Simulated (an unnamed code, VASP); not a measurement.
# Cross-check of Si2Mo between VASP and the unnamed code, part 2 of 2

Wanted: the spread between two codes on one cell, functional and k mesh. The structure shown is the end of the unnamed-code relaxation below.

VASP 6.6.1 and the unnamed code.

So far. Step 3 (VASP: single point, PBEsol, pair 1): The run ends at a pressure of -2.66 GPa, with forces up to 0.0060 eV/Å.

**5. The unnamed code: relaxation, PBEsol**

Level of this step: the unnamed code beside VASP: Kohn-Sham DFT, plane waves, PBEsol (unnamed code).

This run makes the geometry at which the two programs are then compared. The cell compared in this pair holds 40.46 Å³, against 40.32 Å³ for the pair before.

The structure compared here is the end of the unnamed-code relaxation.

Input file input.yaml:

```yaml
crystal:
  lattice:
    - [-1.6111999174, 1.6111999174, 3.9102846035]
    - [1.6111999174, -1.6111999174, 3.9102846035]
    - [1.6111999174, 1.6111999174, -3.9102846035]
  atoms:
    - { symbol: Si, position: [0.3350931527, 0.3350931527, 0.0] }
    - { symbol: Si, position: [0.6649068473, 0.6649068473, 0.0] }
    - { symbol: Mo, position: [0.0, 0.0, 0.0] }
  conventional_axes: [[0, 1, 1], [1, 0, 1], [1, 1, 0]]
kpoints:
  mp_grid: { grid: [20, 20, 20] }
hamiltonian:
  xc: pbesol
  pseudopotentials: { kind: paw, paw: { folder: soft_1 }, xc_functional: pbe }
scf:
  occupations: { method: methfessel_paxton, width: 0.2 }
output:
  forces: true
  stress: true
  eigenvalues: true
relax:
  adjacent_minimum: "off"
  f_tol: 0.001
  max_steps: 60
  cell: { stress_tol: 0.01, fix: [a, b, gamma] }
```

Launch:

```
> dft run input.yaml --threads 4 --pin off --max-ram 10240MiB --backend cpu --events-out ev --progress --plain --runs-dir out
```

Numbers of over 12 decimals in the logs are rounded to 6 here.

The program printed:

```text
[...]
Crystal: 3 atoms, lattice volume = 40.604 Å³
Basis set: ecut = 420 eV, 793 PW (Γ), exchange–correlation on 64×64×64 points (8 copies of the dense FFT grid, shifted against one another)
Bands: 15, of which v1, the nominal top of the filled ones, is band 11 counted from 1 (10 counted from 0)
Symmetry: 16 space group operations
[...]
k-points: 641 of 8000
[...]
--- Relaxed structure (5 steps of the walk, 4 accepted, 1 SCFs on fresh bases) ---
[...]
cell:  # Å, volume = 40.4631 Å³
    - [-1.6111999174, 1.6111999174, 3.896727]
    - [1.6111999174, -1.6111999174, 3.896727]
    - [1.6111999174, 1.6111999174, -3.896727]
  atoms:
    - { symbol: Si, position: [0.335229, 0.335229, 0] }
    - { symbol: Si, position: [0.664771, 0.664771, 0] }
    - { symbol: Mo, position: [0, 0, 0] }
[key lines of the parts left out:]
SCF converged after 4 iterations
Free energy (F): -6142.287796 eV
Fermi energy:    15.707410 eV
P = ⅓ Tr σ = -3.2223 GPa (-32.223 kbar)
```

Run time: 34 s. Hardware: 4 threads of Arm Neoverse V1, shared host; peak memory 0.66 GiB.

**6. VASP: single point, PBEsol, pair 2**

The same cell, functional, mesh and smearing now go to VASP, with its own data sets.

Input file INCAR:

```
SYSTEM = Si2Mo
PREC = Accurate
ENCUT = 500
EDIFF = 1E-06
NELM = 120
ISMEAR = 1
SIGMA = 0.2
LREAL = .FALSE.
ALGO = Normal
GGA = PS
NBANDS = 17
LASPH = .TRUE.
LORBIT = 11
LWAVE = .FALSE.
LCHARG = .FALSE.
ISIF = 2
GGA_COMPAT = .FALSE.
KPAR = 2
```

Input file POSCAR:

```
Si2Mo
1.0
   -1.6111999174      1.6111999174      3.8967272457
    1.6111999174     -1.6111999174      3.8967272457
    1.6111999174      1.6111999174     -3.8967272457
Si Mo
2 1
Direct
    0.3352292237      0.3352292237      0.0000000000
    0.6647707763      0.6647707763      0.0000000000
    0.0000000000      0.0000000000      0.0000000000
```

Input file KPOINTS:

```
Automatic mesh
0
Gamma
20 20 20
0 0 0
```

Potentials, in the order of the species: Si and Mo_sv (PBE family, release 64).

Launch:

```
> mpirun -np 2 vasp_std
```

The program printed:

```text
[banner, memory and clock lines left out]
running    2 mpi-ranks, on    1 nodes
[...]
[... a notice as in an earlier step ...]

 LDA part: xc-table for (Slater+PW92), standard interpolation
 POSCAR, INCAR and KPOINTS ok, starting setup
[...]
entering main loop
       N       E                     dE             d eps       ncg     rms          rms(c)
DAV:   1     0.114736957599E+03    0.11474E+03   -0.11099E+04 21842   0.119E+03
DAV:   2    -0.232187508607E+02   -0.13796E+03   -0.13552E+03 26800   0.303E+02
DAV:   3    -0.260405694849E+02   -0.28218E+01   -0.27838E+01 27487   0.388E+01
DAV:   4    -0.260560034006E+02   -0.15434E-01   -0.15423E-01 26486   0.315E+00
[...]
DAV:  11    -0.250685891684E+02    0.13993E-04   -0.19879E-04 23892   0.107E-01    0.420E-02
DAV:  12    -0.250685853695E+02    0.37989E-05   -0.24853E-05 23293   0.358E-02    0.749E-03
DAV:  13    -0.250685850797E+02    0.28985E-06   -0.52020E-07 12367   0.647E-03
   1 F= -.25068585E+02 E0= -.25068820E+02  d E =0.704625E-03
```

Parts of OUTCAR (step 6):

```text
  Total       -1.1351956     -1.1351956      0.0856703      0.0000000      0.0000000      0.0000000
  in kB      -44.9492475    -44.9492475      3.3922029      0.0000000      0.0000000      0.0000000
  external PRESSURE =     -28.8354307 kB  Pullay stress =       0.0000000 kB

 POSITION                                       TOTAL-FORCE (eV/Angst)
 -----------------------------------------------------------------------------------
      0.00000      0.00000      2.61259         0.000000      0.000000     -0.003836
      0.00000      0.00000      5.18086        -0.000000     -0.000000      0.003836
      0.00000      0.00000      0.00000         0.000000      0.000000      0.000000
 -----------------------------------------------------------------------------------
    total drift:                               -0.000000     -0.000000     -0.000000

  FREE ENERGIE OF THE ION-ELECTRON SYSTEM (eV)
  ---------------------------------------------------
  free  energy   TOTEN  =       -25.0685850797 eV

  energy  without entropy=      -25.0692897042  energy(sigma->0) =      -25.06881995

[... 1 part as in an earlier step ...]

[... 2 further parts left out ...]
[key lines of the parts left out:]
E-fermi :  12.0414
```

The run ends at a pressure of -2.88 GPa, with forces up to 0.0038 eV/Å.

**7. Differences**

Compared:

```csv
quantity,unnamed code,VASP,difference
pressure (GPa),-3.22,-2.88,-0.34
```

The largest component of a force difference here is 4 meV/Å.

**8. The unnamed code: relaxation, PBEsol**

This run makes the geometry at which the two programs are then compared. The cell compared in this pair holds 40.57 Å³, against 40.46 Å³ for the pair before.

The structure compared here is the end of the unnamed-code relaxation.

input.yaml, the sections that differ from step 5:

```yaml
crystal:
  lattice:
    - [-1.5896857727, 1.5896857727, 4.0275931415]
    - [1.5896857727, -1.5896857727, 4.0275931415]
    - [1.5896857727, 1.5896857727, -4.0275931415]
  atoms:
    - { symbol: Si, position: [0.3355870666, 0.3355870666, 0.0] }
    - { symbol: Si, position: [0.6644129334, 0.6644129334, 0.0] }
    - { symbol: Mo, position: [0.0, 0.0, 0.0] }
  conventional_axes: [[0, 1, 1], [1, 0, 1], [1, 1, 0]]
relax:
  adjacent_minimum: "off"
  f_tol: 0.001
  max_steps: 60
  cell: { stress_tol: 0.01, fix: [c, angles] }
# kpoints, hamiltonian, scf, output: as in step 5
```

Launch:

```
> dft run input.yaml --threads 4 --pin off --max-ram 10240MiB --backend cpu --events-out ev --progress --plain --runs-dir out
```

The program printed:

```text
[...]
Crystal: 3 atoms, lattice volume = 40.713 Å³
Basis set: ecut = 420 eV, 793 PW (Γ), FFT grids on a1+a3, a2+a3, a3, exchange–correlation on 48×48×64 points (8 copies of the dense FFT grid, shifted against one another)
Bands: 15, of which v1, the nominal top of the filled ones, is band 11 counted from 1 (10 counted from 0)
Symmetry: 16 space group operations
[...]
--- Relaxed structure (5 steps of the walk, 5 accepted, 1 SCFs on fresh bases) ---
[...]
cell:  # Å, volume = 40.5735 Å³
    - [-1.586968, 1.586968, 4.0275931415]
    - [1.586968, -1.586968, 4.0275931415]
    - [1.586968, 1.586968, -4.0275931415]
  atoms:
    - { symbol: Si, position: [0.335894, 0.335894, 0] }
    - { symbol: Si, position: [0.664106, 0.664106, 0] }
    - { symbol: Mo, position: [0, 0, 0] }
[key lines of the parts left out:]
SCF converged after 5 iterations
Free energy (F): -6142.250031 eV
Fermi energy:    15.792543 eV
P = ⅓ Tr σ = -4.3090 GPa (-43.090 kbar)
```

It took 30 s on 4 threads of Arm Neoverse V1, shared host; peak memory 0.65 GiB.

**9. VASP: single point, PBEsol, pair 3**

The same cell, functional, mesh and smearing now go to VASP, with its own data sets.

INCAR is that of step 6.

Input file POSCAR:

```
Si2Mo
1.0
   -1.5869683166      1.5869683166      4.0275931415
    1.5869683166     -1.5869683166      4.0275931415
    1.5869683166      1.5869683166     -4.0275931415
Si Mo
2 1
Direct
    0.3358944051      0.3358944051      0.0000000000
    0.6641055949      0.6641055949      0.0000000000
    0.0000000000      0.0000000000      0.0000000000
```

KPOINTS is that of step 6.

Launch:

```
> mpirun -np 2 vasp_std
```

The program printed:

```text
[... set-up lines as in an earlier step ...]
 entering main loop
       N       E                     dE             d eps       ncg     rms          rms(c)
DAV:   1     0.114442901233E+03    0.11444E+03   -0.11104E+04 21826   0.119E+03
DAV:   2    -0.232595644810E+02   -0.13770E+03   -0.13532E+03 27060   0.303E+02
DAV:   3    -0.259822185585E+02   -0.27227E+01   -0.27001E+01 27138   0.386E+01
DAV:   4    -0.259962652863E+02   -0.14047E-01   -0.14035E-01 26772   0.312E+00
[...]
DAV:  11    -0.250309569098E+02    0.12724E-04   -0.22981E-04 23720   0.111E-01    0.443E-02
DAV:  12    -0.250309522689E+02    0.46409E-05   -0.25698E-05 23281   0.368E-02    0.102E-02
DAV:  13    -0.250309520049E+02    0.26401E-06   -0.51652E-07 12124   0.582E-03
   1 F= -.25030952E+02 E0= -.25031363E+02  d E =0.123346E-02
```

Parts of OUTCAR (step 9):

```text
  Total        0.0886420      0.0886420     -3.1911262      0.0000000      0.0000000     -0.0000000
  in kB        3.5003204      3.5003204   -126.0121629      0.0000000      0.0000000     -0.0000000
  external PRESSURE =     -39.6705074 kB  Pullay stress =       0.0000000 kB

 POSITION                                       TOTAL-FORCE (eV/Angst)
 -----------------------------------------------------------------------------------
      0.00000      0.00000      2.70569         0.000000      0.000000     -0.006611
      0.00000      0.00000      5.34949        -0.000000     -0.000000      0.006611
      0.00000      0.00000      0.00000        -0.000000     -0.000000      0.000000
 -----------------------------------------------------------------------------------
    total drift:                                0.000000      0.000000     -0.000000

  FREE ENERGIE OF THE ION-ELECTRON SYSTEM (eV)
  ---------------------------------------------------
  free  energy   TOTEN  =       -25.0309520049 eV

  energy  without entropy=      -25.0321854667  energy(sigma->0) =      -25.03136316

[... 1 part as in an earlier step ...]

[... 2 further parts left out ...]
[key lines of the parts left out:]
E-fermi :  12.1362
```

The run ends at a pressure of -3.97 GPa, with forces up to 0.0066 eV/Å.

**10. Side by side**

The two programs side by side:

```csv
quantity,unnamed code,VASP,difference
pressure (GPa),-4.31,-3.97,-0.34
```

The largest component of a force difference here is 7 meV/Å.

**11. What came out**

| Quantity | Value |
| --- | --- |
| difference in pressure (single point, PBEsol, pair 1) | -0.35 GPa |
| difference in pressure (single point, PBEsol, pair 2) | -0.34 GPa |
| difference in pressure (single point, PBEsol, pair 3) | -0.34 GPa |

What this shows: The difference in pressure is -0.35 GPa (single point, PBEsol, pair 1), within the 1 GPa picked in this series as the mark of a large difference. 5 further pairs of this series are not shown here. Such differences can come from data sets, numerical settings and the points named under the comparisons, not from the functional's error against experiment.

[Lines on the potential files, build, host, timing and source positions are cut from VASP's logs without a mark.]

[Logs are printed without paths, hosts, clocks, repeated set-up lines and the standing remarks that a program may print on its own settings, such as how far it seeks lower states.]

[Hosts, paths, dates, database ids (printed as entryN), source tags and the programs' standing remarks are cut or masked in the printed files.]

[VASP runs that did not converge can be left out without a line of their own.]
